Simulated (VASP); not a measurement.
# TiPd (P4/mmm) in VASP: further runs

TiPd is run at these levels: PBEsol; tasks: single point.

Program: VASP 6.6.1. These are calculated values, not measurements. Logs are shortened: lines on timing, memory, paths and dates and some standing lists are left out, and cuts for length are marked.

## (1) The cell of the first run

The structure is tetragonal, space group P4/mmm (No. 123). The conventional cell has a = 3.180 Å, b = 3.180 Å, c = 3.339 Å, α = 90.00°, β = 90.00°, γ = 90.00°. Ti (site symmetry 4/mmm) has 8 Pd at 2.80 Å and 6 Ti at 3.18 to 3.34 Å within 3.7 Å. Pd (site symmetry 4/mmm) has 8 Ti at 2.80 Å and 6 Pd at 3.18 to 3.34 Å within 3.7 Å.

## (2) Single point, PBEsol (strain +0.000 along x and y, +0.050 along z)

The input, INCAR:

```
SYSTEM = TiPd
ALGO     = Fast           ! electronic algorithm
EDIFF    = 1E-6           ! SCF threshold, eV
ENCUT    = 520            ! plane-wave cutoff, eV
GGA      = PS             ! functional
ISIF     = 2              ! what is computed and relaxed
ISMEAR   = 0              ! smearing method
LASPH    = .TRUE.         ! aspherical terms in the spheres
LCHARG   = .FALSE.        ! write CHGCAR
LREAL    = .FALSE.        ! projectors in reciprocal space
LWAVE    = .FALSE.        ! write WAVECAR
NBANDS   = 18             ! bands
NELM     = 80             ! most SCF steps
PREC     = Accurate       ! precision mode
SIGMA    = 0.15           ! smearing width, eV
```

The input, KPOINTS:

```
k-points
0
G
  16 16 16
  0 0 0
```

The input, POSCAR:

```
TiPd
1.0
    3.1800000000      0.0000000000      0.0000000000
    0.0000000000      3.1800000000      0.0000000000
    0.0000000000      0.0000000000      3.3390000000
Ti Pd
1 1
Direct
    0.5000000000      0.5000000000      0.5000000000
    0.0000000000      0.0000000000      0.0000000000
```

Potentials or basis: VASP PAW PBE potentials, release 64 (Ti_sv, Pd).

Started as:

```console
> cat potpaw_PBE.64/Ti_sv/POTCAR potpaw_PBE.64/Pd/POTCAR > POTCAR
> mpirun -np 1 vasp_std > vasp.out
```

OUTCAR:

```text
SYSTEM = TiPd
   EDIFF = 1E-6
   ENCUT = 520
   GGA = PS
   ISIF = 2
   ISMEAR = 0
   LASPH = .TRUE.
   LREAL = .FALSE.
   NELM = 80
   PREC = Accurate

 ion  position               nearest neighbor table
   1  0.500  0.500  0.500-   2 2.80   2 2.80   2 2.80   2 2.80   2 2.80   2 2.80   2 2.80   2 2.80

   2  0.000  0.000  0.000-   1 2.80   1 2.80   1 2.80   1 2.80   1 2.80   1 2.80   1 2.80   1 2.80

  LATTYP: Found a simple tetragonal cell.
 ALAT       =     3.1800000000
 C/A-ratio  =     1.0500000000

  Lattice vectors:

 A1 = (   3.1800000000,   0.0000000000,   0.0000000000)
 A2 = (   0.0000000000,   3.1800000000,   0.0000000000)
 A3 = (   0.0000000000,   0.0000000000,   3.3390000000)

Analysis of symmetry for initial positions (statically):
=====================================================================
 Subroutine PRICEL returns:
 Original cell was already a primitive cell.

 Routine SETGRP: Setting up the symmetry group for a
 simple tetragonal supercell.

 Subroutine GETGRP returns: Found 16 space group operations
 (whereof 16 operations were pure point group operations)
 out of a pool of 16 trial point group operations.

The static configuration has the point symmetry D_4h.

Analysis of symmetry for dynamics (positions and initial velocities):
=====================================================================
 Subroutine PRICEL returns:
 Original cell was already a primitive cell.

 Routine SETGRP: Setting up the symmetry group for a
 simple tetragonal supercell.

 Subroutine GETGRP returns: Found 16 space group operations
 (whereof 16 operations were pure point group operations)
 out of a pool of 16 trial point group operations.

The dynamic configuration has the point symmetry D_4h.

 Subroutine INISYM returns: Found 16 space group operations
 (whereof 16 operations are pure point group operations),
 and found     1 'primitive' translations

----------------------------------------------------------------------------------------

                                     Primitive cell

  volume of cell :      33.7653

  direct lattice vectors                    reciprocal lattice vectors
     3.180000000  0.000000000  0.000000000     0.314465409  0.000000000  0.000000000
     0.000000000  3.180000000  0.000000000     0.000000000  0.314465409  0.000000000
     0.000000000  0.000000000  3.339000000     0.000000000  0.000000000  0.299490866

  length of vectors
     3.180000000  3.180000000  3.339000000     0.314465409  0.314465409  0.299490866

  position of ions in fractional coordinates (direct lattice)
     0.500000000  0.500000000  0.500000000
     0.000000000  0.000000000  0.000000000

  ion indices of the primitive-cell ions
   primitive index   ion index
                 1           1
                 2           2

----------------------------------------------------------------------------------------

 KPOINTS: k-points

Automatic generation of k-mesh.
 Grid dimensions read from file:
 generate k-points for:   16   16   16

 Generating k-lattice:

  Cartesian coordinates                     Fractional coordinates (reciprocal lattice)
     0.019654088  0.000000000  0.000000000     0.062500000  0.000000000  0.000000000
     0.000000000  0.019654088  0.000000000     0.000000000  0.062500000  0.000000000
     0.000000000  0.000000000  0.018718179     0.000000000  0.000000000  0.062500000

  Length of vectors
     0.019654088  0.019654088  0.018718179

  Shift w.r.t. Gamma in fractional coordinates (k-lattice)
     0.000000000  0.000000000  0.000000000

 Subroutine IBZKPT returns following result:
 ===========================================

 Found    405 irreducible k-points:

 Following reciprocal coordinates:
            Coordinates               Weight
  0.000000  0.000000  0.000000      1.000000
  0.062500  0.000000  0.000000      4.000000
  0.125000  0.000000  0.000000      4.000000
  0.187500  0.000000  0.000000      4.000000
  0.250000  0.000000  0.000000      4.000000
  0.312500  0.000000  0.000000      4.000000
[... 16 lines left out ...]
  0.437500  0.125000  0.000000      8.000000
  0.500000  0.125000  0.000000      4.000000
 [... further k-points ...]
   k-points           NKPTS =    405   k-points in BZ     NKDIM =    405   number of bands    NBANDS=     18
   number of dos      NEDOS =    301   number of ions     NIONS =      2
   total plane-waves  NPLWV =  16128
   dimension x,y,z NGX =    24 NGY =   24 NGZ =   28
   dimension x,y,z NGXF=    48 NGYF=   48 NGZF=   56
   ions per type =               1   1
   NGX,Y,Z   is equivalent  to a cutoff of  12.55, 12.55, 13.94 a.u.
   NGXF,Y,Z  is equivalent  to a cutoff of  25.09, 25.09, 27.88 a.u.
 SYSTEM =  TiPd
   PREC   = accura    normal or accurate (medium, high low for compatibility)
   ISTART =      0    job   : 0-new  1-cont  2-samecut
   ICHARG =      2    charge: 1-file 2-atom 10-const
   ISPIN  =      1    spin polarized calculation?
   LNONCOLLINEAR =      F non collinear calculations
   LSORBIT =      F    spin-orbit coupling
   LASPH  =      T    aspherical Exc in radial PAW
   ENCUT  =  520.0 eV  38.22 Ry    6.18 a.u.   5.91  5.91  6.21*2*pi/ulx,y,z
   NELM   =     80;   NELMIN=  2; NELMDL= -5     # of ELM steps
   EDIFF  = 0.1E-05   stopping-criterion for ELM
   LREAL  =      F    real-space projection
   EDIFFG = 0.1E-04   stopping-criterion for IOM
   NSW    =      0    number of steps for IOM
   IBRION =     -1    ionic relax: 0-MD 1-quasi-New 2-CG
   NFREE  =      0    steps in history (QN), initial steepest desc. (CG)
   ISIF   =      2    stress and relaxation
   ISYM   =      2    0-nonsym 1-usesym 2-fastsym
   POTIM  = 0.5000    time-step for ionic-motion
   TEBEG  =    0.0;   TEEND  =   0.0 temperature during run
   PSTRESS=    0.0 pullay stress
   NELECT =      22.0000    total number of electrons
   NUPDOWN=      -1.0000    fix difference up-down
   EMIN   =  10.00;   EMAX   =-10.00  energy-range for DOS
   EFERMI =   0.00;   METHOD = LEGACY
   ISMEAR =     0;   SIGMA  =   0.15  broadening in eV -4-tet -1-fermi 0-gaus
   EFERMI_NEDOS =   21; number of points for ismear=-14 and -15
   IALGO  =     68    algorithm
   IMIX   =      4    mixing-type and parameters
     AMIX     =   0.40;   BMIX     =  1.00
     AMIX_MAG =   1.60;   BMIX_MAG =  1.00
  volume/ion in A,a.u.               =      16.88       113.93
  Fermi-wavevector in a.u.,A,eV,Ry     =   1.419250  2.681993 27.405807  2.014270
  Thomas-Fermi vector in A             =   2.540290
   LORBIT       =      0    0 simple, 1 ext, 2 COOP (PROOUT), +10 PAW based schemes
   GGA     = PS    functional components
   LHFCALC =     F    Hartree Fock is set to
   AEXX    =    0.0000 exact exchange contribution
   IVDW    =     0    specifies the selected vdW correction
   LEPSILON=     F    determine dielectric tensor
   LRPA    =     F    only Hartree local field effects (RPA)
 non-spin polarized calculation
 RMM-DIIS sequential band-by-band and
 Gauss-broadening in eV      SIGMA  =   0.15
  energy-cutoff  :      520.00
  volume of cell :       33.77
 maximum number of plane-waves:       932
 NGX is ok and might be reduce to    24
   NGX = 11   NGY = 11   NGZ = 13

 number of electron      21.9999995 magnetization

 Free energy of the ion-electron system (eV)
  ---------------------------------------------------
  ext. energy  EPLUGINS =         0.00000000
  ---------------------------------------------------
  free energy    TOTEN  =       -15.14254744 eV

  energy without entropy =      -15.10361030  energy(sigma->0) =      -15.12307887

 E-fermi :   8.8270     XC(G=0): -12.1786

 val. band max:        8.8264559575   @ k =   0.2500   0.0000   0.1250
 cond. band min:       8.8277912022   @ k =   0.1875   0.1250   0.4375
 fundamental gap:      0.0013352446
 Fermi energy:         8.8270002273

 k-point     1 :       0.0000    0.0000    0.0000
  band No.  band energies     occupation
      1     -48.5603      2.00000
      2     -24.8514      2.00000
      3     -24.7894      2.00000
      4     -24.7894      2.00000
      5       1.7675      2.00000
      6       4.0430      2.00000
[... 10 lines left out ...]
     17      16.9620      0.00000
     18      16.9620      0.00000

 k-point     2 :       0.0625    0.0000    0.0000
  band No.  band energies     occupation
      1     -48.5598      2.00000
      2     -24.8510      2.00000
      3     -24.7953      2.00000
      4     -24.7890      2.00000
      5       1.8375      2.00000
      6       4.0727      2.00000
[... 10 lines left out ...]
     17      16.6027      0.00000
     18      17.1316      0.00000

 k-point     3 :       0.1250    0.0000    0.0000
  band No.  band energies     occupation
      1     -48.5583      2.00000
      2     -24.8499      2.00000
      3     -24.8123      2.00000
      4     -24.7878      2.00000
      5       2.0442      2.00000
      6       4.1528      2.00000
[... 10 lines left out ...]
     17      16.3006      0.00000
     18      17.6105      0.00000

 k-point     4 :       0.1875    0.0000    0.0000
  band No.  band energies     occupation
      1     -48.5559      2.00000
      2     -24.8483      2.00000
      3     -24.8376      2.00000
      4     -24.7862      2.00000
      5       2.3762      2.00000
      6       4.2738      2.00000
[... 375 lines left out ...]
      4     -24.8018      2.00000
      5       3.9283      2.00000
      6       4.8003      2.00000
[... 10 lines left out ...]
     17      19.3637      0.00000
     18      20.3865      0.00000

 k-point    23 :       0.4375    0.1250    0.0000
  band No.  band energies     occupation
      1     -48.5448      2.00000
      2     -24.9352      2.00000
      3     -24.8394      2.00000
      4     -24.8005      2.00000
      5       4.2623      2.00000
      6       4.9035      2.00000
[... 10 lines left out ...]
     17      20.1807      0.00000
     18      21.4848      0.00000

 k-point    24 :       0.5000    0.1250    0.0000
  band No.  band energies     occupation
      1     -48.5442      2.00000
      2     -24.9410      2.00000
      3     -24.8390      2.00000
      4     -24.8001      2.00000
      5       4.3961      2.00000
      6       4.9545      2.00000
[... 10 lines left out ...]
     17      20.9270      0.00000
     18      22.4891      0.00000

 [... further k-points ...]

------------------------ aborting loop because EDIFF is reached ----------------------------------------

  FORCE on cell =-STRESS in cart. coord.  units (eV):
  Direction    XX          YY          ZZ          XY          YZ          ZX
  --------------------------------------------------------------------------------------
  -------------------------------------------------------------------------------------
  Total       -2.8221021     -2.8221021     -2.6200613      0.0000000      0.0000000      0.0000000
  in kB     -133.9098877   -133.9098877   -124.3229711      0.0000000      0.0000000      0.0000000
  external PRESSURE =    -130.7142489 kB  Pullay stress =       0.0000000 kB

 VOLUME and BASIS-vectors are now :
 -----------------------------------------------------------------------------
  energy-cutoff  :      520.00
  volume of cell :       33.77
      direct lattice vectors                 reciprocal lattice vectors
     3.180000000  0.000000000  0.000000000     0.314465409  0.000000000  0.000000000
     0.000000000  3.180000000  0.000000000     0.000000000  0.314465409  0.000000000
     0.000000000  0.000000000  3.339000000     0.000000000  0.000000000  0.299490866

 POSITION                                       TOTAL-FORCE (eV/Angst)
 -----------------------------------------------------------------------------------
      1.59000      1.59000      1.66950         0.000000      0.000000      0.000000
      0.00000      0.00000      0.00000         0.000000      0.000000      0.000000
 -----------------------------------------------------------------------------------
    total drift:                                0.000000      0.000000     -0.000000

  FREE ENERGIE OF THE ION-ELECTRON SYSTEM (eV)
  ---------------------------------------------------
  free  energy   TOTEN  =       -15.1425474442 eV

  energy  without entropy=      -15.1036102966  energy(sigma->0) =      -15.12307887
```

Wall time 3.6 min (1 thread of Intel Xeon Platinum 8375C at 2.90GHz (Ice Lake), shared host); peak memory 0.36 GiB.

What came out:

* Free energy: -15.1425 eV
* Pressure: -13.1 GPa
* Band gap on the k mesh: zero (band 11 reaches 9.50 eV, above the bottom of band 12 at 7.33 eV)

Levels at points of the mesh, in eV from the Fermi level:
| k point | band 7 | band 8 | band 9 | band 10 | band 11 | band 12 | band 13 | band 14 | band 15 | band 16 |
| --- | --- | --- | --- | --- | --- | --- | --- | --- | --- | --- |
| (0.00, 0.00, 0.00) | -4.74 | -2.90 | -2.90 | -2.69 | 0.27 | 0.54 | 1.98 | 1.98 | 2.00 | 6.74 |
| (0.50, 0.00, 0.00) | -3.27 | -3.27 | -3.08 | -2.51 | -0.71 | -0.40 | 0.14 | 0.46 | 1.40 | 2.85 |
| (0.50, 0.50, 0.00) | -3.88 | -3.88 | -1.73 | -0.49 | 0.68 | 0.68 | 1.06 | 1.99 | 1.99 | 2.24 |
| (0.00, 0.00, 0.50) | -3.50 | -3.03 | -3.03 | -2.40 | -0.96 | -0.83 | 0.50 | 0.50 | 1.54 | 2.33 |
| (0.50, 0.00, 0.50) | -3.61 | -3.57 | -1.93 | -0.78 | 0.34 | 0.38 | 0.67 | 1.96 | 2.04 | 2.07 |
| (0.50, 0.50, 0.50) | -4.08 | -1.89 | -1.71 | -1.64 | -1.50 | -1.50 | 2.06 | 2.28 | 6.41 | 7.71 |

Caveat: the cell differs from its parent crystal (strain +0.000 along x and y, +0.050 along z); the PAW data sets were made with another functional, which shifts forces and pressure a little.

## (3) Single point, PBEsol (strain +0.025 along x and y, +0.000 along z)

The input, INCAR:

```
SYSTEM = TiPd
  PREC = Accurate
  ENCUT = 520
  EDIFF = 1E-7
  ISMEAR = 0
  SIGMA = 0.15
  LREAL = .False.
  LASPH = .True.
  NELM = 80
  ALGO = Fast
  ISIF = 2
  LWAVE = .False.
  LCHARG = .False.
  GGA = PS
  NBANDS = 18
```

The input, KPOINTS:

```
Automatic mesh
0
Gamma
  16 16 16
  0 0 0
```

The input, POSCAR:

```
TiPd
1.0
    3.2595000000      0.0000000000      0.0000000000
    0.0000000000      3.2595000000      0.0000000000
    0.0000000000      0.0000000000      3.1800000000
Ti Pd
1 1
Direct
    0.5000000000      0.5000000000      0.5000000000
    0.0000000000      0.0000000000      0.0000000000
```

Potentials or basis: VASP PAW PBE potentials, release 64 (Ti_sv, Pd).

Started as:

```console
> cat potpaw_PBE.64/Ti_sv/POTCAR potpaw_PBE.64/Pd/POTCAR > POTCAR
> mpirun -np 1 vasp_std > vasp.out
```

Wall time 3.8 min (1 thread of Intel Xeon Platinum 8375C at 2.90GHz (Ice Lake), shared host); peak memory 0.35 GiB.

The run converged. Its results:

```
Free energy            : -15.1387 eV
Pressure               : -13.1 GPa
Band gap on the k mesh : zero (band 11 reaches 9.32 eV, above the bottom of band 12 at 7.32 eV)
```

Stress tensor (GPa, compression positive):
```
-12.80   0.00   0.00
  0.00 -12.80   0.00
  0.00   0.00 -13.58
```

Levels at points of the mesh, in eV from the Fermi level:
| k point | band 7 | band 8 | band 9 | band 10 | band 11 | band 12 | band 13 | band 14 | band 15 | band 16 |
| --- | --- | --- | --- | --- | --- | --- | --- | --- | --- | --- |
| (0.00, 0.00, 0.00) | -4.75 | -2.91 | -2.80 | -2.80 | 0.34 | 0.48 | 1.96 | 1.97 | 1.97 | 7.42 |
| (0.50, 0.00, 0.00) | -3.39 | -3.15 | -3.05 | -2.46 | -0.78 | -0.69 | 0.31 | 0.48 | 1.46 | 2.57 |
| (0.50, 0.50, 0.00) | -3.59 | -3.59 | -1.89 | -0.83 | 0.35 | 0.35 | 0.68 | 2.00 | 2.00 | 2.03 |
| (0.00, 0.00, 0.50) | -3.27 | -3.18 | -3.18 | -2.51 | -0.71 | -0.39 | 0.29 | 0.29 | 1.38 | 2.84 |
| (0.50, 0.00, 0.50) | -3.75 | -3.72 | -1.82 | -0.64 | 0.50 | 0.53 | 0.87 | 1.97 | 2.00 | 2.14 |
| (0.50, 0.50, 0.50) | -4.07 | -1.84 | -1.75 | -1.57 | -1.57 | -1.50 | 2.10 | 2.21 | 6.38 | 7.71 |

Caveat: the cell differs from its parent crystal (strain +0.025 along x and y, +0.000 along z); the PAW data sets were made with another functional, which shifts forces and pressure a little.

(Continued in part 2 of 2.)
